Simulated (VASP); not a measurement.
# MgTe2 (MgTe2 (Pa-3)) (Pa-3) in VASP: single point with PBEsol

Aim: the single point of MgTe2 (MgTe2 (Pa-3)) with PBEsol.

Everything below comes from runs of VASP 6.6.1. Logs are shortened: lines on timing, memory, paths and dates and some standing lists are left out, and cuts for length are marked.

### 1 The cell of the first run

It takes space group Pa-3 (No. 205, cubic). The conventional cell has a = 7.000 Å, b = 7.000 Å, c = 7.000 Å, α = 90.00°, β = 90.00°, γ = 90.00°. Mg (site symmetry -3) has 6 Te at 2.93 Å within 3.9 Å. Te (site symmetry 3) has 1 Te at 2.76 Å and 3 Mg at 2.93 Å within 3.6 Å.

### 2 Single point, PBEsol

Input file INCAR:

```
PREC     = Accurate       # precision mode
ENCUT    = 520            # plane-wave cutoff, eV
EDIFF    = 1E-7           # SCF threshold, eV
ISMEAR   = -1             # smearing method
SIGMA    = 0.01           # smearing width, eV
LREAL    = F              # projectors in reciprocal space
LASPH    = T              # aspherical terms in the spheres
NELM     = 60             # most SCF steps
ALGO     = Normal         # electronic algorithm
ISIF     = 2              # what is computed and relaxed
LWAVE    = F              # write WAVECAR
LCHARG   = T              # write CHGCAR
GGA      = PS             # functional
LELF     = T              # ELF
LVHAR    = T            
NBANDS   = 40             # bands
```

Input file KPOINTS:

```
Automatic mesh
0
Gamma
  4 4 4
```

Input file POSCAR:

```
MgTe2
1.0
    7.0000772943      0.0000000000      0.0000000000
    0.0000000000      7.0000772943      0.0000000000
    0.0000000000      0.0000000000      7.0000772943
Mg Te
4 8
Direct
    0.0000000000      0.0000000000      0.0000000000
    0.5000000000      0.0000000000      0.5000000000
    0.5000000000      0.5000000000      0.0000000000
    0.0000000000      0.5000000000      0.5000000000
    0.3859996522      0.3859996522      0.3859996522
    0.1140003478      0.6140003478      0.8859996522
    0.8859996522      0.1140003478      0.6140003478
    0.6140003478      0.8859996522      0.1140003478
    0.6140003478      0.6140003478      0.6140003478
    0.8859996522      0.3859996522      0.1140003478
    0.1140003478      0.8859996522      0.3859996522
    0.3859996522      0.1140003478      0.8859996522
```

Potentials or basis: VASP PAW PBE potentials, release 64 (Mg, Te).

On the command line:

```console
$ cat potpaw_PBE.64/Mg/POTCAR potpaw_PBE.64/Te/POTCAR > POTCAR
$ mpirun -np 1 vasp_std > vasp.out
```

OUTCAR:

```text
PREC = Accurate
   ENCUT = 520
   EDIFF = 1E-7
   ISMEAR = -1
   LREAL = F
   LASPH = T
   NELM = 60
   ISIF = 2
   GGA = PS

 ion  position               nearest neighbor table
   1  0.000  0.000  0.000-   6 2.93   7 2.93   8 2.93  10 2.93  11 2.93  12 2.93
   2  0.500  0.000  0.500-   5 2.93   7 2.93   8 2.93   9 2.93  11 2.93  12 2.93
   3  0.500  0.500  0.000-   5 2.93   6 2.93   8 2.93   9 2.93  10 2.93  12 2.93
   4  0.000  0.500  0.500-   5 2.93   6 2.93   7 2.93   9 2.93  10 2.93  11 2.93
   5  0.386  0.386  0.386-   9 2.76   3 2.93   4 2.93   2 2.93
   6  0.114  0.614  0.886-  10 2.76   3 2.93   4 2.93   1 2.93
   7  0.886  0.114  0.614-  11 2.76   2 2.93   4 2.93   1 2.93
   8  0.614  0.886  0.114-  12 2.76   2 2.93   3 2.93   1 2.93
   9  0.614  0.614  0.614-   5 2.76   3 2.93   4 2.93   2 2.93
  10  0.886  0.386  0.114-   6 2.76   3 2.93   4 2.93   1 2.93
  11  0.114  0.886  0.386-   7 2.76   2 2.93   4 2.93   1 2.93
  12  0.386  0.114  0.886-   8 2.76   2 2.93   3 2.93   1 2.93

  LATTYP: Found a simple cubic cell.
 ALAT       =     7.0000772943

  Lattice vectors:

 A1 = (   7.0000772943,   0.0000000000,   0.0000000000)
 A2 = (   0.0000000000,   7.0000772943,   0.0000000000)
 A3 = (   0.0000000000,   0.0000000000,   7.0000772943)

Analysis of symmetry for initial positions (statically):
=====================================================================
 Subroutine PRICEL returns:
 Original cell was already a primitive cell.

 Routine SETGRP: Setting up the symmetry group for a
 simple cubic supercell.

 Subroutine GETGRP returns: Found 24 space group operations
 (whereof  6 operations were pure point group operations)
 out of a pool of 48 trial point group operations.

The static configuration has the point symmetry S_6 .
 The point group associated with its full space group is T_h .

Analysis of symmetry for dynamics (positions and initial velocities):
=====================================================================
 Subroutine PRICEL returns:
 Original cell was already a primitive cell.

 Routine SETGRP: Setting up the symmetry group for a
 simple cubic supercell.

 Subroutine GETGRP returns: Found 24 space group operations
 (whereof  6 operations were pure point group operations)
 out of a pool of 48 trial point group operations.

The dynamic configuration has the point symmetry S_6 .
 The point group associated with its full space group is T_h .

 Subroutine INISYM returns: Found 24 space group operations
 (whereof  6 operations are pure point group operations),
 and found     1 'primitive' translations

----------------------------------------------------------------------------------------

                                     Primitive cell

  volume of cell :     343.0114

  direct lattice vectors                    reciprocal lattice vectors
     7.000077294  0.000000000  0.000000000     0.142855565  0.000000000  0.000000000
     0.000000000  7.000077294  0.000000000     0.000000000  0.142855565  0.000000000
     0.000000000  0.000000000  7.000077294     0.000000000  0.000000000  0.142855565

  length of vectors
     7.000077294  7.000077294  7.000077294     0.142855565  0.142855565  0.142855565

  position of ions in fractional coordinates (direct lattice)
     0.000000000  0.000000000  0.000000000
     0.500000000  0.000000000  0.500000000
     0.500000000  0.500000000  0.000000000
     0.000000000  0.500000000  0.500000000
     0.385999652  0.385999652  0.385999652
     0.114000348  0.614000348  0.885999652
     0.885999652  0.114000348  0.614000348
     0.614000348  0.885999652  0.114000348
     0.614000348  0.614000348  0.614000348
     0.885999652  0.385999652  0.114000348
     0.114000348  0.885999652  0.385999652
     0.385999652  0.114000348  0.885999652

  ion indices of the primitive-cell ions
   primitive index   ion index
                 1           1
                 2           2
                 3           3
                 4           4
                 5           5
                 6           6
                 7           7
                 8           8
                 9           9
                10          10
                11          11
                12          12

----------------------------------------------------------------------------------------

 KPOINTS: Automatic mesh

Automatic generation of k-mesh.
 Grid dimensions read from file:
 generate k-points for:    4    4    4

 Generating k-lattice:

  Cartesian coordinates                     Fractional coordinates (reciprocal lattice)
     0.035713891  0.000000000  0.000000000     0.250000000  0.000000000  0.000000000
     0.000000000  0.035713891  0.000000000     0.000000000  0.250000000  0.000000000
     0.000000000  0.000000000  0.035713891     0.000000000  0.000000000  0.250000000

  Length of vectors
     0.035713891  0.035713891  0.035713891

  Shift w.r.t. Gamma in fractional coordinates (k-lattice)
     0.000000000  0.000000000  0.000000000

 Subroutine IBZKPT returns following result:
 ===========================================

 Found     11 irreducible k-points:

 Following reciprocal coordinates:
            Coordinates               Weight
  0.000000  0.000000  0.000000      1.000000
  0.250000  0.000000  0.000000      6.000000
  0.500000  0.000000  0.000000      3.000000
  0.250000  0.250000  0.000000     12.000000
  0.500000  0.250000  0.000000      6.000000
 -0.250000  0.500000  0.000000      6.000000
  0.500000  0.500000  0.000000      3.000000
  0.250000  0.250000  0.250000      8.000000
  0.500000  0.250000  0.250000     12.000000
  0.500000  0.500000  0.250000      6.000000
  0.500000  0.500000  0.500000      1.000000
   k-points           NKPTS =     11   k-points in BZ     NKDIM =     11   number of bands    NBANDS=     40
   number of dos      NEDOS =    301   number of ions     NIONS =     12
   total plane-waves  NPLWV = 157464
   dimension x,y,z NGX =    54 NGY =   54 NGZ =   54
   dimension x,y,z NGXF=   108 NGYF=  108 NGZF=  108
   ions per type =               4   8
   NGX,Y,Z   is equivalent  to a cutoff of  12.82, 12.82, 12.82 a.u.
   NGXF,Y,Z  is equivalent  to a cutoff of  25.65, 25.65, 25.65 a.u.
 SYSTEM =  unknown system
   PREC   = accura    normal or accurate (medium, high low for compatibility)
   ISTART =      0    job   : 0-new  1-cont  2-samecut
   ICHARG =      2    charge: 1-file 2-atom 10-const
   ISPIN  =      1    spin polarized calculation?
   LNONCOLLINEAR =      F non collinear calculations
   LSORBIT =      F    spin-orbit coupling
   LASPH  =      T    aspherical Exc in radial PAW
   ENCUT  =  520.0 eV  38.22 Ry    6.18 a.u.  13.02 13.02 13.02*2*pi/ulx,y,z
   NELM   =     60;   NELMIN=  2; NELMDL= -5     # of ELM steps
   EDIFF  = 0.1E-06   stopping-criterion for ELM
   LREAL  =      F    real-space projection
   EDIFFG = 0.1E-05   stopping-criterion for IOM
   NSW    =      0    number of steps for IOM
   IBRION =     -1    ionic relax: 0-MD 1-quasi-New 2-CG
   NFREE  =      0    steps in history (QN), initial steepest desc. (CG)
   ISIF   =      2    stress and relaxation
   ISYM   =      2    0-nonsym 1-usesym 2-fastsym
   POTIM  = 0.5000    time-step for ionic-motion
   TEBEG  =    0.0;   TEEND  =   0.0 temperature during run
   PSTRESS=    0.0 pullay stress
   NELECT =      56.0000    total number of electrons
   NUPDOWN=      -1.0000    fix difference up-down
   EMIN   =  10.00;   EMAX   =-10.00  energy-range for DOS
   EFERMI =   0.00;   METHOD = LEGACY
   ISMEAR =    -1;   SIGMA  =   0.01  broadening in eV -4-tet -1-fermi 0-gaus
   EFERMI_NEDOS =   21; number of points for ismear=-14 and -15
   IALGO  =     38    algorithm
   IMIX   =      4    mixing-type and parameters
     AMIX     =   0.40;   BMIX     =  1.00
     AMIX_MAG =   1.60;   BMIX_MAG =  1.00
  volume/ion in A,a.u.               =      28.58       192.90
  Fermi-wavevector in a.u.,A,eV,Ry     =   0.894749  1.690831 10.892500  0.800576
  Thomas-Fermi vector in A             =   2.016994
   LORBIT       =      0    0 simple, 1 ext, 2 COOP (PROOUT), +10 PAW based schemes
   GGA     = PS    functional components
   LHFCALC =     F    Hartree Fock is set to
   AEXX    =    0.0000 exact exchange contribution
   IVDW    =     0    specifies the selected vdW correction
   LEPSILON=     F    determine dielectric tensor
   LRPA    =     F    only Hartree local field effects (RPA)
 non-spin polarized calculation
  energy-cutoff  :      520.00
  volume of cell :      343.01
 maximum number of plane-waves:      9328
 NGX is ok and might be reduce to    54
   NGX = 27   NGY = 27   NGZ = 27

 number of electron      56.0000004 magnetization

 Free energy of the ion-electron system (eV)
  ---------------------------------------------------
  ext. energy  EPLUGINS =         0.00000000
  ---------------------------------------------------
  free energy    TOTEN  =       -41.99932975 eV

  energy without entropy =      -41.99932975  energy(sigma->0) =      -41.99932975

 E-fermi :   5.2213     XC(G=0):  -9.2345

 val. band max:        4.9544137668   @ k =   0.2500   0.0000   0.0000
 cond. band min:       5.9622070204   @ k =   0.0000   0.0000   0.0000
 fundamental gap:      1.0077932536
 Fermi energy:         5.2212637993

 k-point     1 :       0.0000    0.0000    0.0000
  band No.  band energies     occupation
      1      -7.5702      2.00000
      2      -6.5114      2.00000
      3      -6.5114      2.00000
      4      -6.5114      2.00000
      5      -4.9468      2.00000
      6      -4.9468      2.00000
[... 32 lines left out ...]
     39       9.9571      0.00000
[... 429 lines left out ...]
     39       9.4602      0.00000
     40       9.4602      0.00000

------------------------ aborting loop because EDIFF is reached ----------------------------------------

  FORCE on cell =-STRESS in cart. coord.  units (eV):
  Direction    XX          YY          ZZ          XY          YZ          ZX
  --------------------------------------------------------------------------------------
  -------------------------------------------------------------------------------------
  Total        0.0950225      0.0950225      0.0950225     -0.0000000      0.0000000     -0.0000000
  in kB        0.4438420      0.4438420      0.4438420     -0.0000000      0.0000000     -0.0000000
  external PRESSURE =       0.4438420 kB  Pullay stress =       0.0000000 kB

 VOLUME and BASIS-vectors are now :
 -----------------------------------------------------------------------------
  energy-cutoff  :      520.00
  volume of cell :      343.01
      direct lattice vectors                 reciprocal lattice vectors
     7.000077294  0.000000000  0.000000000     0.142855565  0.000000000  0.000000000
     0.000000000  7.000077294  0.000000000     0.000000000  0.142855565  0.000000000
     0.000000000  0.000000000  7.000077294     0.000000000  0.000000000  0.142855565

 POSITION                                       TOTAL-FORCE (eV/Angst)
 -----------------------------------------------------------------------------------
      0.00000      0.00000      0.00000         0.000000     -0.000000      0.000000
      3.50004      0.00000      3.50004         0.000000     -0.000000      0.000000
      3.50004      3.50004      0.00000         0.000000     -0.000000      0.000000
      0.00000      3.50004      3.50004         0.000000     -0.000000      0.000000
      2.70203      2.70203      2.70203        -0.021216     -0.021216     -0.021216
      0.79801      4.29805      6.20207         0.021216      0.021216     -0.021216
      6.20207      0.79801      4.29805        -0.021216      0.021216      0.021216
      4.29805      6.20207      0.79801         0.021216     -0.021216      0.021216
      4.29805      4.29805      4.29805         0.021216      0.021216      0.021216
      6.20207      2.70203      0.79801        -0.021216     -0.021216      0.021216
      0.79801      6.20207      2.70203         0.021216     -0.021216     -0.021216
      2.70203      0.79801      6.20207        -0.021216      0.021216     -0.021216
 -----------------------------------------------------------------------------------
    total drift:                                0.000000      0.000000     -0.000000

  FREE ENERGIE OF THE ION-ELECTRON SYSTEM (eV)
  ---------------------------------------------------
  free  energy   TOTEN  =       -41.9993297515 eV

  energy  without entropy=      -41.9993297515  energy(sigma->0) =      -41.99932975
```

Run time: 2.4 min. Hardware: 1 thread of Intel Xeon Platinum 8559C (Emerald Rapids), shared host; peak memory 0.45 GiB.

What came out:

```
Free energy            : -41.9993 eV
Pressure               : 0.0 GPa
Largest force          : 0.037 eV/Å
Band gap on the k mesh : 1.01 eV, indirect (least direct gap 1.02 eV)
```

Forces in eV/Å, atoms in the order of the input:
```
Mg   0.000  0.000  0.000
Mg   0.000  0.000  0.000
Mg   0.000  0.000  0.000
Mg   0.000  0.000  0.000
Te  -0.021 -0.021 -0.021
Te   0.021  0.021 -0.021
Te  -0.021  0.021  0.021
Te   0.021 -0.021  0.021
Te   0.021  0.021  0.021
Te  -0.021 -0.021  0.021
Te   0.021 -0.021 -0.021
Te  -0.021  0.021 -0.021
```

Caveat: the PAW data sets were made with another functional, which shifts forces and pressure a little; spin-orbit coupling is left out, which moves the levels of the heavy elements.
